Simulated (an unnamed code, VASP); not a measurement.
## Cross-check of CaF2 (Fluorite) between VASP and the unnamed code

Wanted: the spread between two codes on one cell, functional and k mesh. The cell is taken from a series of VASP runs on this material, whose earlier steps may have relaxed, scaled or displaced it; both programs get it as it stands.

Method: plane waves, with VASP 6.6.1 beside it; zone-centre phonons at PBE with D3(BJ), in the unnamed code.

## 1. The structure

Symmetry: Fm-3m, No. 225, cubic system. Conventional cell: a = 5.474 Å, b = 5.474 Å, c = 5.474 Å, α = 90.00°, β = 90.00°, γ = 90.00°. Nearest to Ca lie 8 F at 2.37 Å. F has 4 Ca at 2.37 Å nearest. Farther neighbours and most contacts between anions are not listed.

## 2. VASP: zone-centre phonons, PBE with D3(BJ)

Second derivatives magnify differences that forces hide, and they need a tight electronic threshold.

Lines of VASP's logs that name or quote its potential files are left out.

File INCAR:

```
SYSTEM = CaF2
PREC = Accurate
ENCUT = 520
EDIFF = 1E-08
NELM = 100
ISMEAR = 0
SIGMA = 0.05
LREAL = .FALSE.
ALGO = Normal
GGA = PE
IVDW = 12
NBANDS = 18
LORBIT = 11
LWAVE = .FALSE.
LCHARG = .FALSE.
KPAR = 2
IBRION = 6
NFREE = 2
POTIM = 0.015
ISIF = 2
NSW = 1
```

File POSCAR:

```
CaF2
1.0
    0.0000000000      2.7369642867      2.7369642867
    2.7369642867      0.0000000000      2.7369642867
    2.7369642867      2.7369642867      0.0000000000
Ca F
1 2
Direct
    0.0000000000      0.0000000000      0.0000000000
    0.2500000000      0.2500000000      0.2500000000
    0.7500000000      0.7500000000      0.7500000000
```

File KPOINTS:

```
Automatic mesh
0
Gamma
8 8 8
0 0 0
```

The projector-augmented-wave data sets are Ca_sv and F (PBE family, release 64).

Started as:

```sh
mpirun -np 2 vasp_std
```

Numbers of over 12 decimals in the logs are rounded to 6 here.

What it wrote:

```text
[banner, memory and clock lines left out]
running    2 mpi-ranks, on    1 nodes
 distrk:  each k-point on    1 cores,    2 groups
 distr:  one band on    1 cores,    1 groups

 POSCAR found type information on POSCAR CaF
 POSCAR found :  2 types and       3 ions
 LDA part: xc-table for (Slater+PW92), standard interpolation
 POSCAR, INCAR and KPOINTS ok, starting setup
 FFT: planning ... GRIDC
 FFT: planning ... GRID_SOFT
 FFT: planning ... GRID
 WAVECAR not read
 entering main loop
       N       E                     dE             d eps       ncg     rms          rms(c)
DAV:   1     0.218380970688E+03    0.21838E+03   -0.13830E+04  1044   0.136E+03
DAV:   2    -0.802650625430E+01   -0.22641E+03   -0.21844E+03  1288   0.362E+02
DAV:   3    -0.182502599645E+02   -0.10224E+02   -0.10187E+02  1148   0.826E+01
DAV:   4    -0.186354941775E+02   -0.38523E+00   -0.38489E+00  1742   0.124E+01
DAV:   5    -0.186384566111E+02   -0.29624E-02   -0.29624E-02  1192   0.120E+00    0.802E+00
DAV:   6    -0.173075988340E+02    0.13309E+01   -0.60793E+00  1082   0.170E+01    0.306E+00
DAV:   7    -0.173098300544E+02   -0.22312E-02   -0.15136E-01  1272   0.359E+00    0.170E+00
DAV:   8    -0.173288602392E+02   -0.19030E-01   -0.38390E-02  1212   0.214E+00    0.185E-01
DAV:   9    -0.173323379039E+02   -0.34777E-02   -0.77986E-03  1282   0.638E-01    0.138E-01
DAV:  10    -0.173330869716E+02   -0.74907E-03   -0.13962E-03  1126   0.297E-01    0.181E-02
DAV:  11    -0.173331098730E+02   -0.22901E-04   -0.59787E-05  1436   0.654E-02    0.115E-02
DAV:  12    -0.173331157518E+02   -0.58788E-05   -0.15064E-05  1290   0.366E-02    0.417E-03
DAV:  13    -0.173331156123E+02    0.13955E-06   -0.44587E-06  1290   0.174E-02    0.437E-03
DAV:  14    -0.173331152930E+02    0.31923E-06   -0.18383E-06  1102   0.971E-03    0.489E-04
DAV:  15    -0.173331153053E+02   -0.12278E-07   -0.29171E-08  1298   0.181E-03    0.267E-04
DAV:  16    -0.173331152881E+02    0.17269E-07   -0.21786E-09   900   0.474E-04    0.349E-05
DAV:  17    -0.173331152887E+02   -0.63892E-09   -0.62231E-10   558   0.180E-04
   1 F= -.17799656E+02 E0= -.17799656E+02  d E =-.327744E-17
[...]
2 F= -.17799157E+02 E0= -.17799157E+02  d E =-.326377E-17
[...]
3 F= -.17799157E+02 E0= -.17799157E+02  d E =-.326715E-17
[...]
4 F= -.17799134E+02 E0= -.17799134E+02  d E =-.340510E-17
 Finite differences progress:
  Degree of freedom:   2/  2
  Displacement:        1/  2
  Total:               3/  4
 bond charge predicted
       N       E                     dE             d eps       ncg     rms          rms(c)
DAV:   1    -0.173284989659E+02    0.40940E-02   -0.44338E+00  3440   0.156E+01    0.153E-01
DAV:   2    -0.173329323659E+02   -0.44334E-02   -0.49913E-02  3574   0.166E+00    0.959E-02
DAV:   3    -0.173326543621E+02    0.27800E-03   -0.11556E-03  5336   0.270E-01    0.426E-02
DAV:   4    -0.173325880780E+02    0.66284E-04   -0.33984E-04  3734   0.185E-01    0.142E-02
DAV:   5    -0.173325930891E+02   -0.50111E-05   -0.54353E-05  3530   0.553E-02    0.107E-02
DAV:   6    -0.173325933405E+02   -0.25143E-06   -0.18473E-06  4764   0.134E-02    0.516E-03
DAV:   7    -0.173325929800E+02    0.36052E-06   -0.17126E-06  3894   0.144E-02    0.108E-03
DAV:   8    -0.173325930083E+02   -0.28336E-07   -0.32158E-07  3602   0.481E-03    0.852E-04
DAV:   9    -0.173325930088E+02   -0.45065E-09   -0.79468E-09  2524   0.718E-04
   5 F= -.17799134E+02 E0= -.17799134E+02  d E =-.338736E-17
 Finite differences progress:
  Degree of freedom:   2/  2
  Displacement:        2/  2
  Total:               4/  4
```

Hardware: 2 MPI ranks of Intel Xeon 6975P-C (Granite Rapids), shared host.

From OUTCAR (step 2):

```text
ion  position               nearest neighbor table
   1  0.000  0.000  0.000-   3 2.37   3 2.37   3 2.37   2 2.37   3 2.37   2 2.37   2 2.37   2 2.37

  LATTYP: Found a face centered cubic cell.
 ALAT       =     5.4739285734

 Subroutine GETGRP returns: Found 48 space group operations
 (whereof 48 operations were pure point group operations)

The static configuration has the point symmetry O_h .

 Found     29 irreducible k-points:

   k-points           NKPTS =     29   k-points in BZ     NKDIM =     29   number of bands    NBANDS=     18

   dimension x,y,z NGX =    30 NGY =   30 NGZ =   30
   dimension x,y,z NGXF=    60 NGYF=   60 NGZF=   60

   ENCUT  =  520.0 eV  38.22 Ry    6.18 a.u.   7.20  7.20  7.20*2*pi/ulx,y,z

   NELECT =      24.0000    total number of electrons

 k-points in reciprocal lattice and weights: Automatic mesh
   0.00000000  0.00000000  0.00000000       0.002
   0.12500000  0.00000000  0.00000000       0.016
   0.25000000  0.00000000  0.00000000       0.016
   0.37500000  0.00000000  0.00000000       0.016
   0.50000000  0.00000000  0.00000000       0.008
   0.12500000  0.12500000  0.00000000       0.012
   0.25000000  0.12500000  0.00000000       0.047
   0.37500000  0.12500000  0.00000000       0.047
   0.50000000  0.12500000  0.00000000       0.047
[...]
-0.37500000  0.50000000  0.12500000       0.023
  -0.25000000  0.50000000  0.25000000       0.012

 Edisp (eV)   -0.46654

 average (electrostatic) potential at core
       1 -45.8983       2 -76.8681       3 -76.8679

 E-fermi :  -0.7216

 k-point     1 :       0.0000    0.0000    0.0000
  band No.  band energies     occupation
    ...
      8      -3.0920      2.00000
      9      -3.0838      2.00000
     10      -1.2602      2.00000
     11      -1.2572      2.00000
     12      -1.2553      2.00000
     13       6.2363      0.00000
     14       8.1357      0.00000
     15       8.1358      0.00000
     16      10.1519      0.00000
     17      10.1730      0.00000
    ...

 k-point     2 :       0.1250    0.0000    0.0000
  band No.  band energies     occupation
    ...
      8      -3.0147      2.00000
      9      -2.9699      2.00000
     10      -1.4364      2.00000
     11      -1.3308      2.00000
     12      -1.3283      2.00000
     13       6.6325      0.00000
     14       8.1660      0.00000
     15       8.1698      0.00000
     16      10.0378      0.00000
     17      10.1122      0.00000
    ...

 k-point     3 :       0.2500    0.0000    0.0000
  band No.  band energies     occupation
    ...
      8      -2.8332      2.00000
      9      -2.6697      2.00000
     10      -1.8153      2.00000
     11      -1.5121      2.00000
     12      -1.5103      2.00000
     13       7.5298      0.00000
     14       8.2381      0.00000
     15       8.2504      0.00000
     16       9.8050      0.00000
     17      10.0166      0.00000
    ...

 Edisp (eV)   -0.46654

  Total       0.01651     0.01526     0.01526     0.00000     0.03943     0.00000
  in kB       0.64500     0.59608     0.59608     0.00000     1.54079     0.00000
  external pressure =        0.61 kB  Pullay stress =        0.00 kB

  energy-cutoff  :      520.00
  volume of cell :       41.01
      direct lattice vectors                 reciprocal lattice vectors
     0.000000000  2.736964287  2.736964287    -0.182684152  0.182684152  0.182684152
     2.736964287  0.000000000  2.736964287     0.182684152 -0.182684152  0.182684152
     2.736964287  2.736964287  0.000000000     0.182684152  0.182684152 -0.182684152

 POSITION                                       TOTAL-FORCE (eV/Angst)
 -----------------------------------------------------------------------------------
      0.00000      0.00000      0.00000        -0.033146      0.000000      0.000000
      1.35348      1.36848      1.36848         0.069619      0.000000      0.000000
      4.10545      4.10545      4.10545        -0.036473      0.000000      0.000000
 -----------------------------------------------------------------------------------
    total drift:                               -0.000293     -0.000000     -0.000000

  FREE ENERGIE OF THE ION-ELECTRON SYSTEM (eV)
  ---------------------------------------------------
  free  energy   TOTEN  =       -17.7991340646 eV

  energy  without entropy=      -17.7991340646  energy(sigma->0) =      -17.79913406

 Eigenvectors and eigenvalues of the dynamical matrix
 ----------------------------------------------------

   1 f  =    9.532580 THz    59.894964 2PiTHz  317.972629 cm-1    39.423564 meV
             X         Y         Z           dx          dy          dz
      0.000000  0.000000  0.000000    -0.000000    0.000000   -0.000000
      1.368482  1.368482  1.368482     0.168586   -0.665704    0.168574
      4.105446  4.105446  4.105446    -0.168586    0.665704   -0.168574

   2 f  =    9.532580 THz    59.894964 2PiTHz  317.972629 cm-1    39.423564 meV
             X         Y         Z           dx          dy          dz
      0.000000  0.000000  0.000000     0.000000   -0.000000    0.000000
      1.368482  1.368482  1.368482    -0.104702    0.146633    0.683766
      4.105446  4.105446  4.105446     0.104702   -0.146633   -0.683766

   3 f  =    9.532580 THz    59.894964 2PiTHz  317.972629 cm-1    39.423564 meV
             X         Y         Z           dx          dy          dz
      0.000000  0.000000  0.000000     0.000000   -0.000000    0.000000
      1.368482  1.368482  1.368482    -0.678687   -0.187982   -0.063612
      4.105446  4.105446  4.105446     0.678687    0.187982    0.063612

   4 f  =    7.445782 THz    46.783225 2PiTHz  248.364538 cm-1    30.793264 meV
             X         Y         Z           dx          dy          dz
      0.000000  0.000000  0.000000    -0.491896    0.247226    0.429836
      1.368482  1.368482  1.368482     0.356386   -0.179119   -0.311423
      4.105446  4.105446  4.105446     0.356386   -0.179119   -0.311423

   5 f  =    7.445782 THz    46.783225 2PiTHz  248.364538 cm-1    30.793264 meV
             X         Y         Z           dx          dy          dz
      0.000000  0.000000  0.000000     0.007201   -0.601828    0.354391
      1.368482  1.368482  1.368482    -0.005217    0.436034   -0.256761
      4.105446  4.105446  4.105446    -0.005217    0.436034   -0.256761

   6 f  =    7.445782 THz    46.783225 2PiTHz  248.364538 cm-1    30.793264 meV
             X         Y         Z           dx          dy          dz
      0.000000  0.000000  0.000000     0.495811    0.254015    0.421296
      1.368482  1.368482  1.368482    -0.359222   -0.184038   -0.305235
      4.105446  4.105446  4.105446    -0.359222   -0.184038   -0.305235

   7 f/i=    0.008756 THz     0.055013 2PiTHz    0.292056 cm-1     0.036210 meV
             X         Y         Z           dx          dy          dz
      0.000000  0.000000  0.000000    -0.631531   -0.326644   -0.081430
      1.368482  1.368482  1.368482    -0.435830   -0.225423   -0.056196
      4.105446  4.105446  4.105446    -0.435830   -0.225423   -0.056196

   8 f/i=    0.008756 THz     0.055013 2PiTHz    0.292056 cm-1     0.036210 meV
             X         Y         Z           dx          dy          dz
      0.000000  0.000000  0.000000    -0.327402    0.636237   -0.013002
      1.368482  1.368482  1.368482    -0.225945    0.439078   -0.008973
      4.105446  4.105446  4.105446    -0.225945    0.439078   -0.008973

   9 f/i=    0.008756 THz     0.055013 2PiTHz    0.292056 cm-1     0.036210 meV
             X         Y         Z           dx          dy          dz
      0.000000  0.000000  0.000000    -0.078328   -0.025780    0.710885
      1.368482  1.368482  1.368482    -0.054055   -0.017791    0.490594
      4.105446  4.105446  4.105446    -0.054055   -0.017791    0.490594

 ELASTIC MODULI CONTR FROM IONIC RELAXATION (kBar)
 Direction    XX          YY          ZZ          XY          YZ          ZX
 --------------------------------------------------------------------------------
 XX          -0.0000     -0.0000     -0.0000     -0.0000     -0.0000     -0.0000
 YY          -0.0000     -0.0000     -0.0000     -0.0000      0.0000     -0.0000
 ZZ          -0.0000     -0.0000     -0.0000     -0.0000      0.0000     -0.0000
 XY          -0.0000     -0.0000     -0.0000    -76.1714     -0.0000     -0.0000
 YZ          -0.0000      0.0000      0.0000     -0.0000    -76.1714      0.0000
 ZX          -0.0000     -0.0000     -0.0000     -0.0000      0.0000    -76.1714
 --------------------------------------------------------------------------------

 total charge
# of ion       s       p       d       tot
------------------------------------------
    1        2.021   5.869   0.213   8.102
    2        1.733   4.390   0.000   6.123
    3        1.733   4.390   0.000   6.123
--------------------------------------------------
tot          5.487  14.648   0.213  20.348

[... 3 further parts left out ...]
```

CONTCAR:

```
CaF2
   1.00000000000000
     0.0000000000000000    2.7369642867000001    2.7369642867000001
     2.7369642867000001    0.0000000000000000    2.7369642867000001
     2.7369642867000001    2.7369642867000001    0.0000000000000000
  Ca              F
     1     2
Direct
     0.0000000000000000    0.0000000000000000    0.0000000000000000
     0.2527402622812601    0.2472597377187399    0.2472597377187399
     0.7500000000000000    0.7500000000000000    0.7500000000000000
```

[end of part 1 of 2]

[Lines on the potential files, build, host, timing and source positions are cut from VASP's logs without a mark.]

[Logs are printed without paths, hosts, clocks, repeated set-up lines and the standing remarks that a program may print on its own settings, such as how far it seeks lower states.]

[Hosts, paths, dates, database ids (printed as entryN), source tags and the programs' standing remarks are cut or masked in the printed files.]
